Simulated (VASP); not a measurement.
# LiB3 (P4/mbm) in VASP: a series of runs

The runs below take LiB3 through single point, with PBEsol.

All numbers are computed with VASP 6.6.1; they aren't measurements. Logs are shortened: lines on timing, memory, paths and dates and some standing lists are left out, and cuts for length are marked.

### 1 The cell of the first run

The structure is tetragonal, space group P4/mbm (No. 127). The conventional cell has a = 6.016 Å, b = 6.016 Å, c = 4.182 Å, α = 90.00°, β = 90.00°, γ = 90.00°. Within 3.1 Å of Li (site symmetry m2m) lie 12 B at 2.33 to 3.03 Å and 4 Li at 3.07 Å. B (site symmetry 4) has 6 B at 1.74 to 2.44 Å and 4 Li at 2.34 Å within 2.5 Å. Within 2.4 Å of B (site symmetry m) lie 5 B at 1.74 to 1.78 Å and 2 Li at 2.33 Å.

### 2 Single point, PBEsol

INCAR reads:

```
SYSTEM = LiB3
PREC = Accurate
ENCUT = 520
EDIFF = 1E-7
ISMEAR = -1
SIGMA = 0.05
LREAL = Auto
LASPH = .TRUE.
NELM = 60
ALGO = Normal
ISIF = 2
LWAVE = .FALSE.
LCHARG = .FALSE.
GGA = PS
NBANDS = 70
```

KPOINTS reads:

```
Automatic mesh
0
G
  2 2 1
  0 0 0
```

POSCAR reads:

```
LiB3
1.0
    6.0155110000      0.0000000000      0.0000000000
    0.0000000000      6.0155110000      0.0000000000
    0.0000000000      0.0000000000      8.3649350000
Li B
8 24
Direct
    0.1978053070      0.6978127045      0.2499959653
    0.8021928644      0.3021854669      0.2499959653
    0.3021854669      0.1978053070      0.2499959653
    0.6978127045      0.8021928644      0.2499959653
    0.1978053070      0.6978127045      0.7499998506
    0.8021928644      0.3021854669      0.7499998506
    0.3021854669      0.1978053070      0.7499998506
    0.6978127045      0.8021928644      0.7499998506
    0.5000073975      0.5000073975      0.3542884673
    0.0000000000      0.0000000000      0.3542884673
    0.5000073975      0.5000073975      0.1457154180
    0.0000000000      0.0000000000      0.1457154180
    0.6579158446      0.6371861011      0.0000000000
    0.3420823268      0.3628120703      0.0000000000
    0.8420731007      0.1371953272      0.0000000000
    0.1579250707      0.8628028442      0.0000000000
    0.6371861011      0.3420823268      0.0000000000
    0.3628120703      0.6579158446      0.0000000000
    0.1371953272      0.1579250707      0.0000000000
    0.8628028442      0.8420731007      0.0000000000
    0.5000073975      0.5000073975      0.8542803979
    0.0000000000      0.0000000000      0.8542803979
    0.5000073975      0.5000073975      0.6457193033
    0.0000000000      0.0000000000      0.6457193033
    0.6579158446      0.6371861011      0.5000038853
    0.3420823268      0.3628120703      0.5000038853
    0.8420731007      0.1371953272      0.5000038853
    0.1579250707      0.8628028442      0.5000038853
    0.6371861011      0.3420823268      0.5000038853
    0.3628120703      0.6579158446      0.5000038853
    0.1371953272      0.1579250707      0.5000038853
    0.8628028442      0.8420731007      0.5000038853
```

Potentials or basis: VASP PAW PBE potentials, release 64 (Li_sv, B).

Run with:

```bash
cat potpaw_PBE.64/Li_sv/POTCAR potpaw_PBE.64/B/POTCAR > POTCAR
mpirun -np 1 vasp_std > vasp.out
```

OUTCAR:

```text
SYSTEM = LiB3
   PREC = Accurate
   ENCUT = 520
   EDIFF = 1E-7
   ISMEAR = -1
   LREAL = Auto
   LASPH = .TRUE.
   NELM = 60
   ISIF = 2
   GGA = PS

 ion  position               nearest neighbor table
   1  0.198  0.698  0.250-  16 2.33  18 2.33  28 2.33  30 2.33  12 2.34  10 2.34  11 2.34   9 2.34

   2  0.802  0.302  0.250-  15 2.33  17 2.33  27 2.33  29 2.33  12 2.34  10 2.34  11 2.34   9 2.34

   3  0.302  0.198  0.250-  19 2.33  14 2.33  31 2.33  26 2.33  12 2.34  10 2.34  11 2.34   9 2.34

   4  0.698  0.802  0.250-  20 2.33  13 2.33  32 2.33  25 2.33  11 2.34  12 2.34   9 2.34  10 2.34

   5  0.198  0.698  0.750-  28 2.33  16 2.33  30 2.33  18 2.33  22 2.34  24 2.34  23 2.34  21 2.34

   6  0.802  0.302  0.750-  27 2.33  15 2.33  29 2.33  17 2.33  22 2.34  24 2.34  23 2.34  21 2.34
[... 20 lines left out ...]
  20  0.863  0.842  0.000-  13 1.74  12 1.75  22 1.75  15 1.78  16 1.78   4 2.33   8 2.33
  21  0.500  0.500  0.854-  23 1.74  13 1.75  18 1.75  17 1.75  14 1.75   8 2.34   6 2.34   5 2.34
                             7 2.34
  22  0.000  0.000  0.854-  24 1.74  19 1.75  16 1.75  15 1.75  20 1.75   7 2.34   6 2.34   5 2.34
                             8 2.34
  23  0.500  0.500  0.646-  21 1.74  25 1.75  30 1.75  29 1.75  26 1.75   8 2.34   6 2.34   5 2.34
                             7 2.34
  24  0.000  0.000  0.646-  22 1.74  31 1.75  28 1.75  27 1.75  32 1.75   7 2.34   6 2.34   5 2.34
                             8 2.34
  25  0.658  0.637  0.500-  32 1.74  23 1.75   9 1.75  30 1.78  29 1.78   8 2.33   4 2.33
  26  0.342  0.363  0.500-  31 1.74  23 1.75   9 1.75  30 1.78  29 1.78   7 2.33   3 2.33
  27  0.842  0.137  0.500-  29 1.74  24 1.75  10 1.75  32 1.78  31 1.78   6 2.33   2 2.33
  28  0.158  0.863  0.500-  30 1.74  24 1.75  10 1.75  32 1.78  31 1.78   5 2.33   1 2.33
  29  0.637  0.342  0.500-  27 1.74  23 1.75   9 1.75  26 1.78  25 1.78   6 2.33   2 2.33
  30  0.363  0.658  0.500-  28 1.74  23 1.75   9 1.75  26 1.78  25 1.78   5 2.33   1 2.33
  31  0.137  0.158  0.500-  26 1.74  24 1.75  10 1.75  27 1.78  28 1.78   7 2.33   3 2.33
  32  0.863  0.842  0.500-  25 1.74  24 1.75  10 1.75  27 1.78  28 1.78   8 2.33   4 2.33

  LATTYP: Found a simple tetragonal cell.
 ALAT       =     6.0155110000
 C/A-ratio  =     1.3905610014

  Lattice vectors:

 A1 = (   6.0155110000,   0.0000000000,   0.0000000000)
 A2 = (   0.0000000000,   6.0155110000,   0.0000000000)
 A3 = (   0.0000000000,   0.0000000000,   8.3649350000)

Analysis of symmetry for initial positions (statically):
=====================================================================
 Subroutine PRICEL returns:
 Original cell was already a primitive cell.

 Routine SETGRP: Setting up the symmetry group for a
 simple tetragonal supercell.

 Subroutine GETGRP returns: Found  2 space group operations
 (whereof  2 operations were pure point group operations)
 out of a pool of 16 trial point group operations.

The static configuration has the point symmetry C_1h.

Analysis of symmetry for dynamics (positions and initial velocities):
=====================================================================
 Subroutine PRICEL returns:
 Original cell was already a primitive cell.

 Routine SETGRP: Setting up the symmetry group for a
 simple tetragonal supercell.

 Subroutine GETGRP returns: Found  2 space group operations
 (whereof  2 operations were pure point group operations)
 out of a pool of 16 trial point group operations.

The dynamic configuration has the point symmetry C_1h.

 Subroutine INISYM returns: Found  2 space group operations
 (whereof  2 operations are pure point group operations),
 and found     1 'primitive' translations

----------------------------------------------------------------------------------------

                                     Primitive cell

  volume of cell :     302.6967

  direct lattice vectors                    reciprocal lattice vectors
     6.015511000  0.000000000  0.000000000     0.166236917  0.000000000  0.000000000
[... 45 lines left out ...]
   TEBEG  =    0.0;   TEEND  =   0.0 temperature during run
   PSTRESS=    0.0 pullay stress
   NELECT =      96.0000    total number of electrons
   NUPDOWN=      -1.0000    fix difference up-down
   EMIN   =  10.00;   EMAX   =-10.00  energy-range for DOS
   EFERMI =   0.00;   METHOD = LEGACY
   ISMEAR =    -1;   SIGMA  =   0.05  broadening in eV -4-tet -1-fermi 0-gaus
   EFERMI_NEDOS =   21; number of points for ismear=-14 and -15
   IALGO  =     38    algorithm
   IMIX   =      4    mixing-type and parameters
     AMIX     =   0.40;   BMIX     =  1.00
     AMIX_MAG =   1.60;   BMIX_MAG =  1.00
  volume/ion in A,a.u.               =       9.46        63.83
  Fermi-wavevector in a.u.,A,eV,Ry     =   1.116425  2.109736 16.958352  1.246404
  Thomas-Fermi vector in A             =   2.253038
   LORBIT       =      0    0 simple, 1 ext, 2 COOP (PROOUT), +10 PAW based schemes
   GGA     = PS    functional components
   LHFCALC =     F    Hartree Fock is set to
   AEXX    =    0.0000 exact exchange contribution
   IVDW    =     0    specifies the selected vdW correction
   LEPSILON=     F    determine dielectric tensor
   LRPA    =     F    only Hartree local field effects (RPA)
 non-spin polarized calculation
  energy-cutoff  :      520.00
  volume of cell :      302.70
 maximum number of plane-waves:      8200
 NGX is ok and might be reduce to    48
   NGX = 23   NGY = 23   NGZ = 31

 number of electron      96.0000017 magnetization

 Free energy of the ion-electron system (eV)
  ---------------------------------------------------
  ext. energy  EPLUGINS =         0.00000000
  ---------------------------------------------------
  free energy    TOTEN  =      -189.63004227 eV

  energy without entropy =     -189.61645637  energy(sigma->0) =     -189.62324932

 E-fermi :   3.8036     XC(G=0):  -9.7469

 val. band max:        3.6765903406   @ k =   0.0000   0.0000   0.0000
 cond. band min:       3.9290722351   @ k =   0.0000   0.0000   0.0000
 fundamental gap:      0.2524818945
 Fermi energy:         3.8035905079

 k-point     1 :       0.0000    0.0000    0.0000
  band No.  band energies     occupation
      1     -41.9760      2.00000
      2     -41.9732      2.00000
      3     -41.9680      2.00000
      4     -41.9680      2.00000
      5     -41.9651      2.00000
      6     -41.9651      2.00000
[... 241 lines left out ...]
     59       7.1347      0.00000
     60       7.1352      0.00000
 [bands above 60 left out]

------------------------ aborting loop because EDIFF is reached ----------------------------------------

  FORCE on cell =-STRESS in cart. coord.  units (eV):
  Direction    XX          YY          ZZ          XY          YZ          ZX
  --------------------------------------------------------------------------------------
  -------------------------------------------------------------------------------------
  Total       -5.0790142     -5.0790130     -0.1661260     -0.0000050      0.0000000      0.0000000
  in kB      -26.8832883    -26.8832820     -0.8793069     -0.0000265      0.0000000      0.0000000
  external PRESSURE =     -18.2152924 kB  Pullay stress =       0.0000000 kB

 VOLUME and BASIS-vectors are now :
 -----------------------------------------------------------------------------
  energy-cutoff  :      520.00
  volume of cell :      302.70
      direct lattice vectors                 reciprocal lattice vectors
     6.015511000  0.000000000  0.000000000     0.166236917  0.000000000  0.000000000
     0.000000000  6.015511000  0.000000000     0.000000000  0.166236917  0.000000000
     0.000000000  0.000000000  8.364935000     0.000000000  0.000000000  0.119546655

 POSITION                                       TOTAL-FORCE (eV/Angst)
 -----------------------------------------------------------------------------------
      1.18990      4.19770      2.09120        -0.037473     -0.037654      0.000069
      4.82560      1.81780      2.09120         0.037501      0.037608      0.000068
      1.81780      1.18990      2.09120         0.037697     -0.037404      0.000069
      4.19770      4.82560      2.09120        -0.037565      0.037572      0.000069
      1.18990      4.19770      6.27370        -0.037473     -0.037654     -0.000069
      4.82560      1.81780      6.27370         0.037501      0.037608     -0.000068
[... 24 lines left out ...]
      0.82530      0.95000      4.18250         0.182769      0.175425      0.000000
      5.19020      5.06550      4.18250        -0.182605     -0.175252      0.000000
 -----------------------------------------------------------------------------------
    total drift:                               -0.000012      0.000028      0.021497

  FREE ENERGIE OF THE ION-ELECTRON SYSTEM (eV)
  ---------------------------------------------------
  free  energy   TOTEN  =      -189.6300422748 eV

  energy  without entropy=     -189.6164563662  energy(sigma->0) =     -189.62324932
```

Run time: 2 min. Hardware: 1 thread of Intel Xeon Platinum 8375C at 2.90GHz (Ice Lake), shared host; peak memory 0.37 GiB.

What came out:

```yaml
Free_energy: -189.6300 eV
Largest_force: 0.256 eV/Å
Band_gap_on_the_k_mesh: 0.25 eV
```

Forces on the atoms (eV/Å):
```
Li  -0.037 -0.038  0.000
Li   0.038  0.038  0.000
Li   0.038 -0.037  0.000
Li  -0.038  0.038  0.000
Li  -0.037 -0.038  0.000
Li   0.038  0.038  0.000
Li   0.038 -0.037  0.000
Li  -0.038  0.038  0.000
B   -0.001 -0.001 -0.128
B    0.000  0.000 -0.127
B   -0.001 -0.001  0.127
B    0.000  0.000  0.126
B    0.177  0.185  0.000
B   -0.176 -0.184  0.000
B   -0.175  0.183  0.000
B    0.175 -0.183  0.000
B    0.184 -0.177  0.000
B   -0.184  0.177  0.000
B    0.183  0.175  0.000
B   -0.182 -0.175  0.000
B   -0.001 -0.001 -0.127
B    0.000  0.000 -0.126
B   -0.001 -0.001  0.128
B    0.000  0.000  0.127
B    0.178  0.185  0.000
B   -0.176 -0.184  0.000
B   -0.175  0.183  0.000
B    0.175 -0.183  0.000
B    0.184 -0.177  0.000
B   -0.184  0.177  0.000
B    0.183  0.175  0.000
B   -0.183 -0.175  0.000
```

Levels at points of the mesh, in eV from the valence-band top:
| k point | band 45 | band 46 | band 47 | band 48 | band 49 | band 50 | band 51 | band 52 |
| --- | --- | --- | --- | --- | --- | --- | --- | --- |
| (0.00, 0.00, 0.00) | -0.62 | -0.62 | -0.18 | 0.00 | 0.25 | 1.71 | 2.34 | 2.34 |
| (0.50, 0.00, 0.00) | -1.78 | -1.78 | -1.43 | -1.43 | 2.30 | 2.30 | 2.43 | 2.43 |
| (0.00, 0.50, 0.00) | -1.78 | -1.78 | -1.43 | -1.43 | 2.30 | 2.30 | 2.43 | 2.43 |
| (0.50, 0.50, 0.00) | -1.62 | -1.62 | -0.51 | -0.51 | 1.26 | 1.26 | 2.74 | 2.74 |

Caveat: the k points lie up to 0.75 Å⁻¹ apart; the cutoff is under 1.25 times the usual one of these potentials, so pressure, stress and relaxed cells hold a basis-set (Pulay) error; the PAW data sets were made with another functional, which shifts forces and pressure a little.

[end of part 1 of 2]
